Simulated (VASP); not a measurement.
**Si2Ni: input slips in a relaxation and what they do**

Some relaxations of Si2Ni get a fault in the input on purpose. Which of them show, and how? The starting structure is a measured crystal structure from the Crystallography Open Database. The first relaxation on each setting starts from this cell expanded by 3 % in volume.

Main program and level: VASP 6.6.1; Kohn-Sham DFT with plane waves and PAW; PBEsol.

## (1) The structure

Symmetry: Fm-3m, No. 225, cubic system. Conventional cell: a = 5.406 Å, b = 5.406 Å, c = 5.406 Å, α = 90.00°, β = 90.00°, γ = 90.00°. Ni has 8 Si at 2.34 Å nearest. Si has 4 Ni at 2.34 Å nearest. Farther neighbours are not listed.

## (2) Reference relaxation

This run starts from the cell of an earlier relaxation, which isn't shown; the restart sets up the plane waves anew.

INCAR reads:

```
SYSTEM = Si2Ni
PREC = Accurate
ENCUT = 450
EDIFF = 1E-06
NELM = 100
ISMEAR = 0
SIGMA = 0.05
LREAL = .FALSE.
ALGO = Normal
GGA = PS
NBANDS = 27
ISPIN = 2
MAGMOM = 1 -1 0 0 0 0
LASPH = .TRUE.
LMAXMIX = 4
LORBIT = 11
LWAVE = .FALSE.
LCHARG = .FALSE.
KPAR = 8
IBRION = 2
NSW = 50
ISIF = 3
EDIFFG = -0.006
```

POSCAR reads:

```
Si2Ni
1.0
    0.0000000000      2.6987474753      2.6987474753
    2.6987474753      0.0000000000      2.6987474753
    5.3869621656      5.3869621656      0.0105327852
Ni Si
2 4
Direct
    0.0000000000      0.0000000000      0.0000000000
    0.0000000000      0.0000000000      0.5000000000
    0.7497701526      0.7497701526      0.3753447711
    0.7497701526      0.7497701526      0.8753447711
    0.2502298474      0.2502298474      0.1246552289
    0.2502298474      0.2502298474      0.6246552289
```

KPOINTS reads:

```
Automatic mesh
0
Gamma
10 10 10
0 0 0
```

The projector-augmented-wave data sets are Ni and Si (PBE family, release 64).

On the command line:

```console
> mpirun -np 8 vasp_std
```

The log of the run:

```text
[banner, memory and clock lines left out]
running    8 mpi-ranks, on    1 nodes
 distrk:  each k-point on    1 cores,    8 groups
 distr:  one band on    1 cores,    1 groups

 POSCAR found type information on POSCAR NiSi
 POSCAR found :  2 types and       6 ions
|                                                                             |
|           W    W    AA    RRRRR   N    N  II  N    N   GGGG   !!!           |
|           W    W   A  A   R    R  NN   N  II  NN   N  G    G  !!!           |
|           W    W  A    A  R    R  N N  N  II  N N  N  G       !!!           |
|           W WW W  AAAAAA  RRRRR   N  N N  II  N  N N  G  GGG   !            |
|           WW  WW  A    A  R   R   N   NN  II  N   NN  G    G                |
|           W    W  A    A  R    R  N    N  II  N    N   GGGG   !!!           |
|                                                                             |
|     For optimal performance we recommend to set                             |
|       NCORE = 2 up to number-of-cores-per-socket                            |
|     NCORE specifies how many cores store one orbital (NPAR=cpu/NCORE).      |
|     This setting can greatly improve the performance of VASP for DFT.       |
|     The default, NCORE=1 might be grossly inefficient on modern             |
|     multi-core architectures or massively parallel machines. Do your        |
|     Unfortunately you need to use the default for GW and RPA                |
|     calculations (for HF NCORE is supported but not extensively tested      |
|     yet).                                                                   |
|                                                                             |

|                                                                             |
|               ----> ADVICE to this user running VASP <----                  |
|                                                                             |
|     You enforced a specific xc type in the INCAR file but a different       |
|     [... a line on the potential file left out ...]
|     I HOPE YOU KNOW WHAT YOU ARE DOING!                                     |
|                                                                             |

 LDA part: xc-table for (Slater+PW92), standard interpolation
 POSCAR, INCAR and KPOINTS ok, starting setup
 FFT: planning ... GRIDC
 FFT: planning ... GRID_SOFT
 FFT: planning ... GRID
 WAVECAR not read
 entering main loop
       N       E                     dE             d eps       ncg     rms          rms(c)
DAV:   1     0.184342770734E+03    0.18434E+03   -0.13829E+04 12536   0.124E+03
DAV:   2    -0.278666186212E+02   -0.21221E+03   -0.20057E+03 12623   0.279E+02
DAV:   3    -0.419051189726E+02   -0.14039E+02   -0.13590E+02 15593   0.822E+01
DAV:   4    -0.423093950388E+02   -0.40428E+00   -0.40125E+00 15596   0.131E+01
DAV:   5    -0.423214388661E+02   -0.12044E-01   -0.12035E-01 16294   0.236E+00    0.253E+01
DAV:   6    -0.522921206618E+02   -0.99707E+01   -0.10895E+02 14691   0.187E+02    0.373E+01
DAV:   7    -0.384674378748E+02    0.13825E+02   -0.29895E+01 15246   0.112E+02    0.768E+00
DAV:   8    -0.381032111840E+02    0.36423E+00   -0.71173E+00 19189   0.371E+01    0.480E+00
DAV:   9    -0.379682451412E+02    0.13497E+00   -0.10065E+00 17643   0.140E+01    0.111E+00
DAV:  10    -0.379667310546E+02    0.15141E-02   -0.24304E-02 18528   0.215E+00    0.650E-01
DAV:  11    -0.379644775746E+02    0.22535E-02   -0.24558E-03 15524   0.333E-01    0.371E-01
DAV:  12    -0.379641695890E+02    0.30799E-03   -0.70663E-04 15719   0.212E-01    0.124E-01
DAV:  13    -0.379641975115E+02   -0.27922E-04   -0.62683E-05 15620   0.653E-02    0.763E-02
DAV:  14    -0.379641815190E+02    0.15992E-04   -0.33133E-05 17765   0.982E-02    0.351E-02
DAV:  15    -0.379641780271E+02    0.34919E-05   -0.17681E-05 19210   0.570E-02    0.761E-03
DAV:  16    -0.379641778614E+02    0.16572E-06   -0.13475E-06  8209   0.123E-02
   1 F= -.37964178E+02 E0= -.37962758E+02  d E =-.379642E+02  mag=    -0.0000
 curvature:   0.00 expect dE= 0.000E+00 dE for cont linesearch  0.000E+00
 trial: gam= 0.00000 g(F)=  0.908E-07 g(S)=  0.151E-05 ort = 0.000E+00 (trialstep = 0.100E+01)
 search vector abs. value=  0.160E-05
 reached required accuracy - stopping structural energy minimisation
```

It took 53 s on 8 MPI ranks of AMD EPYC 9R45, shared host; peak memory 3.5 GiB.

The logs omit lines about the potential files and the build; timing stands in the text.

OUTCAR, selected parts (step 2):

```text
ion  position               nearest neighbor table
   1  0.000  0.000  0.000-   3 2.33   6 2.33   4 2.34   4 2.34   5 2.34   5 2.34   5 2.34   4 2.34

  LATTYP: Found a trigonal (rhomboedric) cell.
 ALAT       =     6.5933570975
 COS(alpha) =     0.8324627809

 Subroutine GETGRP returns: Found 12 space group operations
 (whereof 12 operations were pure point group operations)

The static configuration has the point symmetry D_3d.

 Found    116 irreducible k-points:

   k-points           NKPTS =    116   k-points in BZ     NKDIM =    116   number of bands    NBANDS=     27

   dimension x,y,z NGX =    28 NGY =   28 NGZ =   54
   dimension x,y,z NGXF=    56 NGYF=   56 NGZF=  108

   ENCUT  =  450.0 eV  33.07 Ry    5.75 a.u.   6.60  6.60 13.18*2*pi/ulx,y,z

   NELECT =      36.0000    total number of electrons

 k-points in reciprocal lattice and weights: Automatic mesh
   0.00000000  0.00000000  0.00000000       0.001
   0.10000000  0.00000000  0.00000000       0.006
   0.20000000  0.00000000  0.00000000       0.006
   0.30000000  0.00000000 -0.00000000       0.006
   0.40000000  0.00000000 -0.00000000       0.006
   0.50000000  0.00000000 -0.00000000       0.003
   0.10000000  0.10000000  0.00000000       0.006
   0.20000000  0.10000000  0.00000000       0.012
   0.30000000  0.10000000 -0.00000000       0.012
[...]
0.00000000  0.00000000  0.50000000       0.001
   0.50000000  0.00000000  0.50000000       0.003

 average (electrostatic) potential at core
       1 -82.0466       2 -82.0466       3 -79.5316       4 -79.5316       5 -79.5316
       6 -79.5316

 E-fermi :  10.4942

 spin component 1
 k-point     1 :       0.0000    0.0000    0.0000
  band No.  band energies     occupation
    ...
     12       7.0976      1.00000
     13       7.0976      1.00000
     14       9.0041      1.00000
     15       9.0041      1.00000
     16      10.2665      1.00000
     17      12.1894      0.00000
     18      12.1894      0.00000
     19      12.1982      0.00000
     20      12.2183      0.00000
     21      12.2677      0.00000
    ...

 k-point     2 :       0.1000    0.0000    0.0000
  band No.  band energies     occupation
    ...
     12       6.9946      1.00000
     13       7.0892      1.00000
     14       8.5809      1.00000
     15       8.7225      1.00000
     16       9.9128      1.00000
     17      11.1447      0.00000
     18      11.3892      0.00000
     19      11.5219      0.00000
     20      11.5564      0.00000
     21      12.7437      0.00000
    ...

 k-point     3 :       0.2000    0.0000    0.0000
  band No.  band energies     occupation
    ...
     12       6.9076      1.00000
     13       7.0630      1.00000
     14       8.1010      1.00000
     15       8.1735      1.00000
     16       8.5637      1.00000
     17      10.7155      0.00000
     18      10.7489      0.00000
     19      10.9115      0.00000
     20      11.3806      0.00000
     21      13.2437      0.00000
    ...

 k-point     4 :       0.3000    0.0000   -0.0000
  band No.  band energies     occupation
    ...
     14       7.4851      1.00000
     15       7.6793      1.00000
     16       7.7785      1.00000
     17       9.9378      1.00000
     18       9.9722      1.00000
     19      10.5742      0.01180
     20      11.8391      0.00000
     21      12.7030      0.00000
     22      12.7172      0.00000
     23      13.3930      0.00000
    ...

 k-point     5 :       0.4000    0.0000   -0.0000
  band No.  band energies     occupation
    ...
     15       7.3526      1.00000
     16       7.3952      1.00000
     17       9.2854      1.00000
     18       9.3212      1.00000
     19      10.2463      1.00000
     20      12.1474      0.00000
     21      12.1719      0.00000
     22      12.3869      0.00000
     23      12.4009      0.00000
     24      13.2666      0.00000
    ...

 k-point     6 :       0.5000    0.0000   -0.0000
  band No.  band energies     occupation
    ...
     15       7.0965      1.00000
     16       7.3225      1.00000
     17       9.0011      1.00000
     18       9.0385      1.00000
     19      10.0652      1.00000
     20      11.8066      0.00000
     21      12.2446      0.00000
     22      12.2881      0.00000
     23      12.3022      0.00000
     24      13.1356      0.00000
    ...

  Total       -0.0073819     -0.0073819     -0.0073819     -0.0020210      0.0020210      0.0020210
  in kB       -0.1508706     -0.1508706     -0.1508706     -0.0413058      0.0413058      0.0413058
  external PRESSURE =      -0.1508706 kB  Pullay stress =       0.0000000 kB

  energy-cutoff  :      450.00
  volume of cell :       78.39
      direct lattice vectors                 reciprocal lattice vectors
     0.000000000  2.698747475  2.698747475    -0.185452434  0.185089830  0.185452434
     2.698747475  0.000000000  2.698747475     0.185089830 -0.185452434  0.185452434
     5.386962166  5.386962166  0.010532785     0.092907519  0.092907519 -0.092907519

 POSITION                                       TOTAL-FORCE (eV/Angst)
 -----------------------------------------------------------------------------------
      0.00000      0.00000      0.00000        -0.000000      0.000000     -0.000000
      2.69348      2.69348      0.00527        -0.000000     -0.000000     -0.000000
      4.04541      4.04541      4.05083         0.000396      0.000396     -0.000396
      6.73889      6.73889      4.05610         0.000396      0.000396     -0.000396
      1.34682      1.34682      1.35193        -0.000396     -0.000396      0.000396
      4.04030      4.04030      1.35719        -0.000396     -0.000396      0.000396
 -----------------------------------------------------------------------------------
    total drift:                                0.000000      0.000000      0.000000

  FREE ENERGIE OF THE ION-ELECTRON SYSTEM (eV)
  ---------------------------------------------------
  free  energy   TOTEN  =       -37.9641778614 eV

  energy  without entropy=      -37.9613376296  energy(sigma->0) =      -37.96275775

 reached required accuracy - stopping structural energy minimisation

 total charge
# of ion       s       p       d       tot
------------------------------------------
    1        0.569   0.817   8.462   9.848
    2        0.569   0.817   8.462   9.848
    3        0.740   0.847   0.000   1.587
    4        0.740   0.847   0.000   1.587
    5        0.740   0.847   0.000   1.587
    6        0.740   0.847   0.000   1.587
--------------------------------------------------
tot          4.098   5.024  16.923  26.045

 magnetization (x)
# of ion       s       p       d       tot
------------------------------------------
    1       -0.000  -0.000   0.000  -0.000
    2        0.000   0.000  -0.000   0.000
    3        0.000   0.000   0.000   0.000
    4       -0.000  -0.000   0.000  -0.000
    5       -0.000  -0.000   0.000  -0.000
    6        0.000   0.000   0.000   0.000
--------------------------------------------------
tot          0.000   0.000   0.000   0.000

[... 1 further part left out ...]
```

CONTCAR:

```
Si2Ni
   1.00000000000000
     0.0000000000000000    2.6987474752999998    2.6987474752999998
     2.6987474752999998    0.0000000000000000    2.6987474752999998
     5.3869621656000000    5.3869621656000000    0.0105327852000000
  Ni              Si
     2     4
Direct
     0.0000000000000000    0.0000000000000000    0.0000000000000000
     0.0000000000000000    0.0000000000000000    0.5000000000000000
     0.7497701526000000    0.7497701526000000    0.3753447711000035
     0.7497701526000000    0.7497701526000000    0.8753447711000035
     0.2502298474000000    0.2502298474000000    0.1246552288999965
     0.2502298474000000    0.2502298474000000    0.6246552288999965
```

The moments of the start collapse, so the state is non-magnetic; other starts or orders were not tried. The PAW data sets were made with PBE, which is usual practice but a small mismatch for other functionals. The run keeps the 12 symmetry operations of its start, so it cannot find a distortion of lower symmetry.

The reference relaxation ends at 13.065 Å³ an atom.

## (3) Relaxation with one electron too many

A slip made on purpose: one electron too many. Against step 2 the input has NELECT = 37 (also changed: NELM).

INCAR, as its differences from that of step 2:

```diff
@@ -4,3 +4,3 @@
 EDIFF = 1E-06
-NELM = 100
+NELM = 60
 ISMEAR = 0
@@ -23 +23,2 @@
 EDIFFG = -0.006
+NELECT = 37
```

POSCAR reads:

```
Si2Ni
1.0
    0.0000000000      2.7297641168      2.7297641168
    2.7297641168      0.0000000000      2.7297641168
    5.4595282337      5.4595282337      0.0000000000
Ni Si
2 4
Direct
    0.0000000000      0.0000000000      0.0000000000
    0.0000000000      0.0000000000      0.5000000000
    0.7500000000      0.7500000000      0.3750000000
    0.7500000000      0.7500000000      0.8750000000
    0.2500000000      0.2500000000      0.1250000000
    0.2500000000      0.2500000000      0.6250000000
```

KPOINTS is that of step 2.

On the command line:

```console
> mpirun -np 8 vasp_std
```

The log of the run:

```text
[banner, memory and clock lines left out]
running    8 mpi-ranks, on    1 nodes
[...]
[... a notice as in an earlier step ...]

 [... a notice as in an earlier step ...]

 LDA part: xc-table for (Slater+PW92), standard interpolation
 POSCAR, INCAR and KPOINTS ok, starting setup
[...]
entering main loop
       N       E                     dE             d eps       ncg     rms          rms(c)
DAV:   1     0.200617105285E+03    0.20062E+03   -0.14029E+04 12528   0.125E+03
DAV:   2    -0.162207618359E+02   -0.21684E+03   -0.20684E+03 12635   0.285E+02
DAV:   3    -0.304596347755E+02   -0.14239E+02   -0.13741E+02 15565   0.831E+01
DAV:   4    -0.308951677686E+02   -0.43553E+00   -0.43016E+00 15477   0.134E+01
DAV:   5    -0.309078008824E+02   -0.12633E-01   -0.12622E-01 16390   0.241E+00BRMIX: very serious problems
 the old and the new charge density differ
 old charge density:    36.00000 new   37.00000
BRMIX: very serious problems
 the old and the new charge density differ
 old charge density:    36.00000 new   37.00000
[...]
3 F= -.28804384E+02 E0= -.28802739E+02  d E =-.108041E+01  mag=     0.0000
   4 F= -.28804043E+02 E0= -.28802394E+02  d E =-.108007E+01  mag=     0.0000
   5 F= -.28804582E+02 E0= -.28802952E+02  d E =-.539021E-03  mag=     0.0000
   6 F= -.28804588E+02 E0= -.28802958E+02  d E =-.544806E-03  mag=    -0.0000
   7 F= -.28804587E+02 E0= -.28802961E+02  d E =-.544250E-03  mag=    -0.0000
   8 F= -.28804590E+02 E0= -.28802962E+02  d E =-.546310E-03  mag=    -0.0000
   9 F= -.28804590E+02 E0= -.28802963E+02  d E =-.546706E-03  mag=     0.0000
  10 F= -.28804589E+02 E0= -.28802961E+02  d E =-.545880E-03  mag=    -0.0000
  11 F= -.28804783E+02 E0= -.28803173E+02  d E =-.194132E-03  mag=    -0.0000
  12 F= -.28804988E+02 E0= -.28803422E+02  d E =-.399183E-03  mag=    -0.0000
  13 F= -.28805076E+02 E0= -.28803505E+02  d E =-.875678E-04  mag=    -0.0000
  14 F= -.28805072E+02 E0= -.28803496E+02  d E =-.833687E-04  mag=     0.0000
  15 F= -.28805081E+02 E0= -.28803506E+02  d E =-.923603E-04  mag=     0.0000
[...]
hard stop encountered!  aborting job ...
[...]
|     The electronic self-consistency was not achieved in the given           |
[...]
soft stop encountered!  aborting job ...
  16 F= -.28805083E+02 E0= -.28803510E+02  d E =-.314629E-02  mag=    -0.0000
 deleting file STOPCAR
```

Run time: 6.7 min. Hardware: 8 MPI ranks; peak memory 3.8 GiB.

Logs of long relaxations may skip ionic steps without a mark.

The run was stopped at its time limit, after 16 ionic steps.

[end of part 1 of 2]

[Lines on the potential files, build, host, timing and source positions are cut from VASP's logs without a mark.]

[Logs are printed without paths, hosts, clocks, repeated set-up lines and the standing remarks that a program may print on its own settings, such as how far it seeks lower states.]

[Hosts, paths, dates, database ids (printed as entryN), source tags and the programs' standing remarks are cut or masked in the printed files.]
